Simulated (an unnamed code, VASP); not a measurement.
# Cu2O (Cuprite) in two plane-wave programs, part 2 of 3

One calculation is typed for both programs; each brings its own data sets. How far apart do they land? The cell is taken from a series of runs on this material, whose earlier steps may have relaxed, scaled, displaced or heated it; both programs get it as it stands.

VASP 6.6.1 and the unnamed code.

So far: Starting point; VASP: zone-centre phonons, LDA.

## 2. VASP: zone-centre phonons, LDA (continued)

Level of this step: LDA, no spin polarisation; plane waves and PAW (O, Cu) (VASP).

OUTCAR, selected parts (step 2):

```text
ion  position               nearest neighbor table
   1  0.000  0.000  0.000-   3 1.82   4 1.82   5 1.82   6 1.82
   2  0.500  0.500  0.500-   3 1.82   4 1.82   5 1.82   6 1.82
   3  0.250  0.250  0.250-   1 1.82   2 1.82
   4  0.250  0.750  0.750-   1 1.82   2 1.82
   5  0.750  0.750  0.250-   1 1.82   2 1.82
   6  0.750  0.250  0.750-   1 1.82   2 1.82

  LATTYP: Found a simple cubic cell.
 ALAT       =     4.1923773003

 Subroutine GETGRP returns: Found 48 space group operations
 (whereof 24 operations were pure point group operations)

The static configuration has the point symmetry T_d .
 The point group associated with its full space group is O_h .

 Found     35 irreducible k-points:

   k-points           NKPTS =     35   k-points in BZ     NKDIM =     35   number of bands    NBANDS=     34

   dimension x,y,z NGX =    36 NGY =   36 NGZ =   36
   dimension x,y,z NGXF=    72 NGYF=   72 NGZF=   72

   ENCUT  =  600.0 eV  44.10 Ry    6.64 a.u.   8.37  8.37  8.37*2*pi/ulx,y,z

   NELECT =      56.0000    total number of electrons

 k-points in reciprocal lattice and weights: Automatic mesh
   0.00000000  0.00000000  0.00000000       0.002
   0.12500000  0.00000000  0.00000000       0.012
   0.25000000  0.00000000  0.00000000       0.012
   0.37500000  0.00000000  0.00000000       0.012
   0.50000000  0.00000000  0.00000000       0.006
   0.12500000  0.12500000  0.00000000       0.023
   0.25000000  0.12500000  0.00000000       0.047
   0.37500000  0.12500000  0.00000000       0.047
   0.50000000  0.12500000  0.00000000       0.023
[...]
0.50000000  0.50000000  0.37500000       0.012
   0.50000000  0.50000000  0.50000000       0.002

 average (electrostatic) potential at core
       1 -72.7841       2 -72.7841       3 -66.6164       4 -66.6164       5 -66.6164
       6 -66.6164

  Total       -0.7038531     -0.7038531     -0.7038531      0.0000000     -0.0000000      0.0000000
  in kB      -15.3042306    -15.3042306    -15.3042306      0.0000000     -0.0000000      0.0000000
  external PRESSURE =     -15.3042306 kB  Pullay stress =       0.0000000 kB

  energy-cutoff  :      600.00
  volume of cell :       73.69
[...]
2    -0.36429     0.85241    -0.36429
    3     0.36429    -0.36429     0.85241

 Eigenvectors and eigenvalues of the dynamical matrix
 ----------------------------------------------------

   1 f  =   20.338195 THz   127.788646 2PiTHz  678.409148 cm-1    84.111976 meV
             X         Y         Z           dx          dy          dz
      0.000000  0.000000  0.000000    -0.482764    0.383847   -0.046028
      2.096189  2.096189  2.096189    -0.482764    0.383847   -0.046028
      1.048094  1.048094  1.048094     0.049216    0.016251    0.032603
      1.048094  3.144283  3.144283     0.193030   -0.189267   -0.172915
      3.144283  3.144283  1.048094     0.029622   -0.003344   -0.009507
      3.144283  1.048094  3.144283     0.212624   -0.208862    0.196011

   2 f  =   20.338195 THz   127.788646 2PiTHz  678.409148 cm-1    84.111976 meV
             X         Y         Z           dx          dy          dz
      0.000000  0.000000  0.000000     0.101937    0.055359   -0.607505
      2.096189  2.096189  2.096189     0.101937    0.055359   -0.607505
      1.048094  1.048094  1.048094     0.091952    0.093723    0.118939
      1.048094  3.144283  3.144283    -0.143103    0.137119    0.162334
      3.144283  3.144283  1.048094    -0.166670   -0.164898    0.185901
      3.144283  1.048094  3.144283     0.115519   -0.121502    0.142506

   3 f  =   20.338195 THz   127.788646 2PiTHz  678.409148 cm-1    84.111976 meV
             X         Y         Z           dx          dy          dz
      0.000000  0.000000  0.000000    -0.372916   -0.481783   -0.106477
      2.096189  2.096189  2.096189    -0.372916   -0.481783   -0.106477
      1.048094  1.048094  1.048094     0.218777    0.222918    0.208642
      1.048094  3.144283  3.144283    -0.031652    0.064164    0.049888
      3.144283  3.144283  1.048094     0.173449    0.177590   -0.155213
      3.144283  1.048094  3.144283     0.013677    0.018836    0.003541

   4 f  =   16.640621 THz   104.556107 2PiTHz  555.071377 cm-1    68.820049 meV
             X         Y         Z           dx          dy          dz
      0.000000  0.000000  0.000000     0.512015   -0.115159    0.473898
      2.096189  2.096189  2.096189    -0.512015    0.115159   -0.473898
      1.048094  1.048094  1.048094     0.000000   -0.000000    0.000000
      1.048094  3.144283  3.144283    -0.000000   -0.000000    0.000000
      3.144283  3.144283  1.048094     0.000000   -0.000000    0.000000
      3.144283  1.048094  3.144283     0.000000   -0.000000    0.000000

   5 f  =   16.640621 THz   104.556107 2PiTHz  555.071377 cm-1    68.820049 meV
             X         Y         Z           dx          dy          dz
      0.000000  0.000000  0.000000     0.154207    0.690086    0.001083
      2.096189  2.096189  2.096189    -0.154207   -0.690086   -0.001083
      1.048094  1.048094  1.048094    -0.000000    0.000000   -0.000000
      1.048094  3.144283  3.144283     0.000000    0.000000   -0.000000
      3.144283  3.144283  1.048094     0.000000    0.000000    0.000000
      3.144283  1.048094  3.144283     0.000000    0.000000    0.000000

   6 f  =   16.640621 THz   104.556107 2PiTHz  555.071377 cm-1    68.820049 meV
             X         Y         Z           dx          dy          dz
      0.000000  0.000000  0.000000     0.462667   -0.102564   -0.524804
      2.096189  2.096189  2.096189    -0.462667    0.102564    0.524804
      1.048094  1.048094  1.048094     0.000000   -0.000000   -0.000000
      1.048094  3.144283  3.144283     0.000000   -0.000000   -0.000000
      3.144283  3.144283  1.048094     0.000000   -0.000000   -0.000000
      3.144283  1.048094  3.144283     0.000000   -0.000000   -0.000000

   7 f  =   11.198502 THz    70.362266 2PiTHz  373.541832 cm-1    46.313264 meV
             X         Y         Z           dx          dy          dz
      0.000000  0.000000  0.000000    -0.000000   -0.000000   -0.000000
      2.096189  2.096189  2.096189     0.000000   -0.000000   -0.000000
      1.048094  1.048094  1.048094     0.288675    0.288675    0.288675
      1.048094  3.144283  3.144283     0.288675   -0.288675   -0.288675
      3.144283  3.144283  1.048094    -0.288675   -0.288675    0.288675
      3.144283  1.048094  3.144283    -0.288675    0.288675   -0.288675

   8 f  =    4.561364 THz    28.659894 2PiTHz  152.150721 cm-1    18.864277 meV
             X         Y         Z           dx          dy          dz
      0.000000  0.000000  0.000000    -0.135818   -0.041321   -0.203405
      2.096189  2.096189  2.096189    -0.135818   -0.041321   -0.203405
      1.048094  1.048094  1.048094    -0.289550   -0.438340   -0.183131
      1.048094  3.144283  3.144283     0.357922   -0.079006    0.176203
      3.144283  3.144283  1.048094     0.248598    0.099808    0.285527
      3.144283  1.048094  3.144283    -0.180226    0.459142   -0.073807

   9 f  =    4.561364 THz    28.659894 2PiTHz  152.150721 cm-1    18.864277 meV
             X         Y         Z           dx          dy          dz
      0.000000  0.000000  0.000000     0.207553   -0.029006   -0.132695
      2.096189  2.096189  2.096189     0.207553   -0.029006   -0.132695
      1.048094  1.048094  1.048094    -0.266149    0.106326    0.269591
      1.048094  3.144283  3.144283     0.161665   -0.442796   -0.279532
      3.144283  3.144283  1.048094     0.084924    0.457398   -0.202791
      3.144283  1.048094  3.144283    -0.189408   -0.091724    0.346332

  10 f  =    4.561364 THz    28.659894 2PiTHz  152.150721 cm-1    18.864277 meV
             X         Y         Z           dx          dy          dz
      0.000000  0.000000  0.000000    -0.001680   -0.242855    0.050458
      2.096189  2.096189  2.096189    -0.001680   -0.242855    0.050458
      1.048094  1.048094  1.048094    -0.254091    0.125653   -0.336185
      1.048094  3.144283  3.144283     0.254937    0.130099   -0.331739
      3.144283  3.144283  1.048094    -0.387586   -0.007843    0.310784
      3.144283  1.048094  3.144283     0.388432   -0.003397    0.306338

  11 f  =    2.428150 THz    15.256516 2PiTHz   80.994364 cm-1    10.042017 meV
             X         Y         Z           dx          dy          dz
      0.000000  0.000000  0.000000    -0.000000    0.000000   -0.000000
      2.096189  2.096189  2.096189    -0.000000    0.000000   -0.000000
      1.048094  1.048094  1.048094    -0.349458    0.357511   -0.008053
      1.048094  3.144283  3.144283    -0.349458   -0.357511    0.008053
      3.144283  3.144283  1.048094     0.349458   -0.357511   -0.008053
      3.144283  1.048094  3.144283     0.349458    0.357511    0.008053

  12 f  =    2.428150 THz    15.256516 2PiTHz   80.994364 cm-1    10.042017 meV
             X         Y         Z           dx          dy          dz
      0.000000  0.000000  0.000000    -0.000000    0.000000   -0.000000
      2.096189  2.096189  2.096189    -0.000000    0.000000   -0.000000
      1.048094  1.048094  1.048094    -0.211059   -0.197110    0.408169
      1.048094  3.144283  3.144283    -0.211059    0.197110   -0.408169
      3.144283  3.144283  1.048094     0.211059    0.197110    0.408169
      3.144283  1.048094  3.144283     0.211059   -0.197110   -0.408169

  13 f  =    1.937127 THz    12.171328 2PiTHz   64.615601 cm-1     8.011310 meV
             X         Y         Z           dx          dy          dz
      0.000000  0.000000  0.000000    -0.000000    0.000000   -0.000000
      2.096189  2.096189  2.096189    -0.000000    0.000000   -0.000000
      1.048094  1.048094  1.048094     0.254928   -0.266145    0.011216
      1.048094  3.144283  3.144283    -0.254928    0.244716   -0.499644
      3.144283  3.144283  1.048094     0.233500   -0.244716   -0.011216
      3.144283  1.048094  3.144283    -0.233500    0.266145    0.499644
    [... 43 further lines ...]
      3.144283  3.144283  1.048094    -0.179006   -0.245408   -0.360055
      3.144283  1.048094  3.144283    -0.179067   -0.245314   -0.360149

 MACROSCOPIC STATIC DIELECTRIC TENSOR IONIC CONTRIBUTION
 ------------------------------------------------------
           1.000270     0.000000     0.000000
           0.000000     1.000270     0.000000
           0.000000     0.000000     1.000270
 ------------------------------------------------------

 ELASTIC MODULI CONTR FROM IONIC RELAXATION (kBar)
 Direction    XX          YY          ZZ          XY          YZ          ZX
 --------------------------------------------------------------------------------
 XX          -0.0000     -0.0000     -0.0000     -0.0000     -0.0000      0.0000
 YY          -0.0000     -0.0000     -0.0000     -0.0000     -0.0000     -0.0000
 ZZ          -0.0000     -0.0000     -0.0000      0.0000     -0.0000      0.0000
 XY          -0.0000     -0.0000      0.0000   -762.8481      0.0000      0.0000
 YZ           0.0000     -0.0000     -0.0000      0.0000   -762.8481      0.0000
 ZX           0.0000     -0.0000      0.0000      0.0000      0.0000   -762.8481
 --------------------------------------------------------------------------------

 PIEZOELECTRIC TENSOR IONIC CONTR  for field in x, y, z        (C/m^2)
          XX          YY          ZZ          XY          YZ          ZX
  --------------------------------------------------------------------------------
  x    -0.00000    -0.00000    -0.00000    -0.00000    -0.00000    -0.00000
  y     0.00000    -0.00000    -0.00000    -0.00000     0.00000    -0.00000
  z     0.00000     0.00000     0.00000    -0.00000     0.00000     0.00000
```

This run has no spin polarisation, so a moment on Cu, if there is one, isn't seen. With a direct gap this small, the dielectric response converges slowly with the mesh, so tensor and charges are uncertain; a mesh that holds the point of the least gap tends to give too large a tensor.

(Continued in part 3 of 3.)

[Lines on the potential files, build, host, timing and source positions are cut from VASP's logs without a mark.]

[Logs are printed without paths, hosts, clocks, repeated set-up lines and the standing remarks that a program may print on its own settings, such as how far it seeks lower states.]

[Hosts, paths, dates, database ids (printed as entryN), source tags and the programs' standing remarks are cut or masked in the printed files.]

[VASP runs that did not converge can be left out without a line of their own.]
